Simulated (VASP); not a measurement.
# NbHRu3 (Pm-3m) in VASP: single point with r2SCAN

Aim: the single point of NbHRu3 with r2SCAN.

Everything below comes from runs of VASP 6.6.1. Logs are shortened: lines on timing, memory, paths and dates and some standing lists are left out, and cuts for length are marked.

**1. The cell of the first run**

Symmetry: Pm-3m, No. 221, cubic system. The conventional cell has a = 3.912 Å, b = 3.912 Å, c = 3.912 Å, α = 90.00°, β = 90.00°, γ = 90.00°. Within 3.6 Å of Nb (site symmetry m-3m) lie 12 Ru at 2.77 Å and 8 H at 3.39 Å. Ru (site symmetry 4/mmm) has 2 H at 1.96 Å within 2.6 Å. Within 2.6 Å of H (site symmetry m-3m) lie 6 Ru at 1.96 Å.

**2. Single point, r2SCAN**

File POSCAR:

```
NbHRu3
1.0
    3.9123215670      0.0000000000      0.0000000000
    0.0000000000      3.9123215670      0.0000000000
    0.0000000000      0.0000000000      3.9123215670
Nb Ru H
1 3 1
Direct
    1.0000000000      1.0000000000      1.0000000000
    1.0000000000      0.5000000000      0.5000000000
    0.5000000000      0.0000000000      0.5000000000
    0.5000000000      0.5000000000      0.0000000000
    0.5000000000      0.5000000000      0.5000000000
```

File INCAR.step1:

```
PREC = Accurate ; ENCUT = 520
ISMEAR = 0 ; SIGMA = 0.1
LREAL = False ; LASPH = True
NELM = 60 ; NBANDS = 36
GGA = PE ; ALGO = Normal
EDIFF = 1E-4 ; LWAVE = True
LCHARG = False
```

File INCAR.step2:

```
PREC = Accurate ; ENCUT = 520
EDIFF = 1E-6 ; ISMEAR = 0
SIGMA = 0.1 ; LREAL = False
LASPH = True ; NELM = 60
ALGO = Normal ; ISIF = 2
LWAVE = False ; LCHARG = True
METAGGA = R2SCAN ; LMIXTAU = True
LELF = True ; LVHAR = True
NBANDS = 36 ; ISTART = 1
```

File KPOINTS:

```
regular mesh
0
Gamma
  8 8 8
```

Potentials or basis: VASP PAW PBE potentials, release 64 (Nb_sv, Ru_pv, H).

On the command line:

```bash
$ cat potpaw_PBE.64/Nb_sv/POTCAR potpaw_PBE.64/Ru_pv/POTCAR potpaw_PBE.64/H/POTCAR > POTCAR
$ cp INCAR.step1 INCAR
$ mpirun -np 1 vasp_std > vasp.out
$ cp INCAR.step2 INCAR
$ mpirun -np 1 vasp_std > vasp.out
```

OUTCAR:

```text
PREC = Accurate
   ENCUT = 520
   EDIFF = 1E-6
   ISMEAR = 0
   LREAL = False
   LASPH = True
   NELM = 60
   ISIF = 2
   METAGGA = R2SCAN
   ISTART = 1

 ion  position               nearest neighbor table
   1  0.000  0.000  0.000-   2 2.77   3 2.77   4 2.77   2 2.77   3 2.77   2 2.77   4 2.77   2 2.77
                             3 2.77   4 2.77   3 2.77   4 2.77
   2  0.000  0.500  0.500-   5 1.96   5 1.96   4 2.77   1 2.77   1 2.77   4 2.77   1 2.77   3 2.77
                             1 2.77   3 2.77   4 2.77   3 2.77   4 2.77   3 2.77
   3  0.500  0.000  0.500-   5 1.96   5 1.96   4 2.77   1 2.77   1 2.77   4 2.77   2 2.77   4 2.77
                             2 2.77   4 2.77   1 2.77   2 2.77   1 2.77   2 2.77
   4  0.500  0.500  0.000-   5 1.96   5 1.96   3 2.77   1 2.77   2 2.77   3 2.77   2 2.77   1 2.77
                             3 2.77   3 2.77   1 2.77   2 2.77   2 2.77   1 2.77
   5  0.500  0.500  0.500-   2 1.96   3 1.96   4 1.96   4 1.96   3 1.96   2 1.96

  LATTYP: Found a simple cubic cell.
 ALAT       =     3.9123215670

  Lattice vectors:

 A1 = (   3.9123215670,   0.0000000000,   0.0000000000)
 A2 = (   0.0000000000,   3.9123215670,   0.0000000000)
 A3 = (   0.0000000000,   0.0000000000,   3.9123215670)

Analysis of symmetry for initial positions (statically):
=====================================================================
 Subroutine PRICEL returns:
 Original cell was already a primitive cell.

 Routine SETGRP: Setting up the symmetry group for a
 simple cubic supercell.

 Subroutine GETGRP returns: Found 48 space group operations
 (whereof 48 operations were pure point group operations)
 out of a pool of 48 trial point group operations.

The static configuration has the point symmetry O_h .

Analysis of symmetry for dynamics (positions and initial velocities):
=====================================================================
 Subroutine PRICEL returns:
 Original cell was already a primitive cell.

 Routine SETGRP: Setting up the symmetry group for a
 simple cubic supercell.

 Subroutine GETGRP returns: Found 48 space group operations
 (whereof 48 operations were pure point group operations)
 out of a pool of 48 trial point group operations.

The dynamic configuration has the point symmetry O_h .

 Subroutine INISYM returns: Found 48 space group operations
 (whereof 48 operations are pure point group operations),
 and found     1 'primitive' translations

----------------------------------------------------------------------------------------

                                     Primitive cell

  volume of cell :      59.8830

  direct lattice vectors                    reciprocal lattice vectors
     3.912321567  0.000000000  0.000000000     0.255602711  0.000000000  0.000000000
     0.000000000  3.912321567  0.000000000     0.000000000  0.255602711  0.000000000
     0.000000000  0.000000000  3.912321567     0.000000000  0.000000000  0.255602711

  length of vectors
     3.912321567  3.912321567  3.912321567     0.255602711  0.255602711  0.255602711

  position of ions in fractional coordinates (direct lattice)
     0.000000000  0.000000000  0.000000000
     0.000000000  0.500000000  0.500000000
     0.500000000  0.000000000  0.500000000
     0.500000000  0.500000000  0.000000000
     0.500000000  0.500000000  0.500000000

  ion indices of the primitive-cell ions
   primitive index   ion index
                 1           1
                 2           2
                 3           3
                 4           4
                 5           5

----------------------------------------------------------------------------------------

 KPOINTS: regular mesh

Automatic generation of k-mesh.
 Grid dimensions read from file:
 generate k-points for:    8    8    8

 Generating k-lattice:

  Cartesian coordinates                     Fractional coordinates (reciprocal lattice)
     0.031950339  0.000000000  0.000000000     0.125000000  0.000000000  0.000000000
     0.000000000  0.031950339  0.000000000     0.000000000  0.125000000  0.000000000
     0.000000000  0.000000000  0.031950339     0.000000000  0.000000000  0.125000000

  Length of vectors
     0.031950339  0.031950339  0.031950339

  Shift w.r.t. Gamma in fractional coordinates (k-lattice)
     0.000000000  0.000000000  0.000000000

 Subroutine IBZKPT returns following result:
 ===========================================

 Found     35 irreducible k-points:

 Following reciprocal coordinates:
            Coordinates               Weight
  0.000000  0.000000  0.000000      1.000000
  0.125000  0.000000  0.000000      6.000000
  0.250000  0.000000  0.000000      6.000000
  0.375000  0.000000  0.000000      6.000000
  0.500000  0.000000  0.000000      3.000000
  0.125000  0.125000  0.000000     12.000000
[... 16 lines left out ...]
  0.375000  0.375000  0.125000     24.000000
  0.500000  0.375000  0.125000     24.000000
 [... further k-points ...]
   k-points           NKPTS =     35   k-points in BZ     NKDIM =     35   number of bands    NBANDS=     36
   number of dos      NEDOS =    301   number of ions     NIONS =      5
   total plane-waves  NPLWV =  27000
   dimension x,y,z NGX =    30 NGY =   30 NGZ =   30
   dimension x,y,z NGXF=    60 NGYF=   60 NGZF=   60
   ions per type =               1   3   1
   NGX,Y,Z   is equivalent  to a cutoff of  12.75, 12.75, 12.75 a.u.
   NGXF,Y,Z  is equivalent  to a cutoff of  25.50, 25.50, 25.50 a.u.
 SYSTEM =  unknown system
   PREC   = accura    normal or accurate (medium, high low for compatibility)
   ISTART =      1    job   : 0-new  1-cont  2-samecut
   ICHARG =      0    charge: 1-file 2-atom 10-const
   ISPIN  =      1    spin polarized calculation?
   LNONCOLLINEAR =      F non collinear calculations
   LSORBIT =      F    spin-orbit coupling
   LASPH  =      T    aspherical Exc in radial PAW
   ENCUT  =  520.0 eV  38.22 Ry    6.18 a.u.   7.27  7.27  7.27*2*pi/ulx,y,z
   NELM   =     60;   NELMIN=  2; NELMDL=  0     # of ELM steps
   EDIFF  = 0.1E-05   stopping-criterion for ELM
   LREAL  =      F    real-space projection
   EDIFFG = 0.1E-04   stopping-criterion for IOM
   NSW    =      0    number of steps for IOM
   IBRION =     -1    ionic relax: 0-MD 1-quasi-New 2-CG
   NFREE  =      0    steps in history (QN), initial steepest desc. (CG)
   ISIF   =      2    stress and relaxation
   ISYM   =      2    0-nonsym 1-usesym 2-fastsym
   POTIM  = 0.5000    time-step for ionic-motion
   TEBEG  =    0.0;   TEEND  =   0.0 temperature during run
   PSTRESS=    0.0 pullay stress
   NELECT =      56.0000    total number of electrons
   NUPDOWN=      -1.0000    fix difference up-down
   EMIN   =  10.00;   EMAX   =-10.00  energy-range for DOS
   EFERMI =   0.00;   METHOD = LEGACY
   ISMEAR =     0;   SIGMA  =   0.10  broadening in eV -4-tet -1-fermi 0-gaus
   EFERMI_NEDOS =   21; number of points for ismear=-14 and -15
   IALGO  =     38    algorithm
   IMIX   =      4    mixing-type and parameters
     AMIX     =   0.40;   BMIX     =  1.00
     AMIX_MAG =   1.60;   BMIX_MAG =  1.00
  volume/ion in A,a.u.               =      11.98        80.82
  Fermi-wavevector in a.u.,A,eV,Ry     =   1.600920  3.025300 34.870982  2.562945
  Thomas-Fermi vector in A             =   2.697980
   LORBIT       =      0    0 simple, 1 ext, 2 COOP (PROOUT), +10 PAW based schemes
   METAGGA = R2SCAN    functional components
   LHFCALC =     F    Hartree Fock is set to
   AEXX    =    0.0000 exact exchange contribution
   IVDW    =     0    specifies the selected vdW correction
   LEPSILON=     F    determine dielectric tensor
   LRPA    =     F    only Hartree local field effects (RPA)
 non-spin polarized calculation
 Gauss-broadening in eV      SIGMA  =   0.10
  energy-cutoff  :      520.00
  volume of cell :       59.88
 maximum number of plane-waves:      1640
 NGX is ok and might be reduce to    30
   NGX = 15   NGY = 15   NGZ = 15

 number of electron      55.9999978 magnetization

 Free energy of the ion-electron system (eV)
  ---------------------------------------------------
  ext. energy  EPLUGINS =         0.00000000
  ---------------------------------------------------
  free energy    TOTEN  =      -105.48197594 eV

  energy without entropy =     -105.46135690  energy(sigma->0) =     -105.47166642

 E-fermi :  12.1344     XC(G=0): -14.9071

 val. band max:       12.1083183971   @ k =   0.3750   0.0000   0.0000
 cond. band min:      12.1380668583   @ k =   0.1250   0.0000   0.0000
 fundamental gap:      0.0297484612
 Fermi energy:        12.1343753979

 k-point     1 :       0.0000    0.0000    0.0000
  band No.  band energies     occupation
      1     -44.6425      2.00000
      2     -32.0226      2.00000
      3     -32.0226      2.00000
      4     -32.0226      2.00000
      5     -31.5771      2.00000
      6     -31.5771      2.00000
[... 28 lines left out ...]
     35      16.7491      0.00000
     36      16.7491      0.00000

 k-point     2 :       0.1250    0.0000    0.0000
  band No.  band energies     occupation
      1     -44.6427      2.00000
      2     -32.0101      2.00000
      3     -32.0101      2.00000
      4     -32.0022      2.00000
      5     -31.5814      2.00000
      6     -31.5814      2.00000
[... 28 lines left out ...]
     35      16.7345      0.00000
     36      17.6434      0.00000

 k-point     3 :       0.2500    0.0000    0.0000
  band No.  band energies     occupation
      1     -44.6432      2.00000
      2     -31.9771      2.00000
      3     -31.9771      2.00000
      4     -31.9442      2.00000
      5     -31.5960      2.00000
      6     -31.5960      2.00000
[... 28 lines left out ...]
     35      16.7035      0.00000
     36      19.3167      0.00000
[... 742 lines left out ...]
 k-point    23 :       0.3750    0.3750    0.1250
  band No.  band energies     occupation
      1     -44.6421      2.00000
      2     -32.0908      2.00000
      3     -31.8472      2.00000
      4     -31.7799      2.00000
      5     -31.7458      2.00000
      6     -31.6886      2.00000
[... 28 lines left out ...]
     35      16.3720      0.00000
     36      16.6378      0.00000

 k-point    24 :       0.5000    0.3750    0.1250
  band No.  band energies     occupation
      1     -44.6419      2.00000
      2     -32.0994      2.00000
      3     -31.8650      2.00000
      4     -31.7614      2.00000
      5     -31.7373      2.00000
      6     -31.7100      2.00000
[... 28 lines left out ...]
     35      15.7388      0.00000
     36      16.7606      0.00000

 [... further k-points ...]

------------------------ aborting loop because EDIFF is reached ----------------------------------------

  FORCE on cell =-STRESS in cart. coord.  units (eV):
  Direction    XX          YY          ZZ          XY          YZ          ZX
  --------------------------------------------------------------------------------------
  -------------------------------------------------------------------------------------
  Total        0.3034839      0.3034839      0.3034839      0.0000000      0.0000000      0.0000000
  in kB        8.1197484      8.1197484      8.1197484      0.0000000      0.0000000      0.0000000
  external PRESSURE =       8.1197484 kB  Pullay stress =       0.0000000 kB

 VOLUME and BASIS-vectors are now :
 -----------------------------------------------------------------------------
  energy-cutoff  :      520.00
  volume of cell :       59.88
      direct lattice vectors                 reciprocal lattice vectors
     3.912321567  0.000000000  0.000000000     0.255602711  0.000000000  0.000000000
     0.000000000  3.912321567  0.000000000     0.000000000  0.255602711  0.000000000
     0.000000000  0.000000000  3.912321567     0.000000000  0.000000000  0.255602711

 POSITION                                       TOTAL-FORCE (eV/Angst)
 -----------------------------------------------------------------------------------
      0.00000      0.00000      0.00000         0.000000      0.000000      0.000000
      0.00000      1.95616      1.95616         0.000000      0.000000      0.000000
      1.95616      0.00000      1.95616         0.000000      0.000000      0.000000
      1.95616      1.95616      0.00000         0.000000      0.000000      0.000000
      1.95616      1.95616      1.95616         0.000000      0.000000      0.000000
 -----------------------------------------------------------------------------------
    total drift:                                0.000000      0.000000     -0.000000

  FREE ENERGIE OF THE ION-ELECTRON SYSTEM (eV)
  ---------------------------------------------------
  free  energy   TOTEN  =      -105.4819759435 eV

  energy  without entropy=     -105.4613569022  energy(sigma->0) =     -105.47166642
```

It took 3.9 min on 1 thread of Intel Xeon 6975P-C (Granite Rapids), shared host; peak memory 0.21 GiB.

Results:

```
Free energy            : -105.4820 eV
Pressure               : 0.8 GPa
Band gap on the k mesh : zero (bands 28 and 29 overlap by 2.78 eV)
```

Caveat: the PAW data sets were made with another functional, which shifts forces and pressure a little.
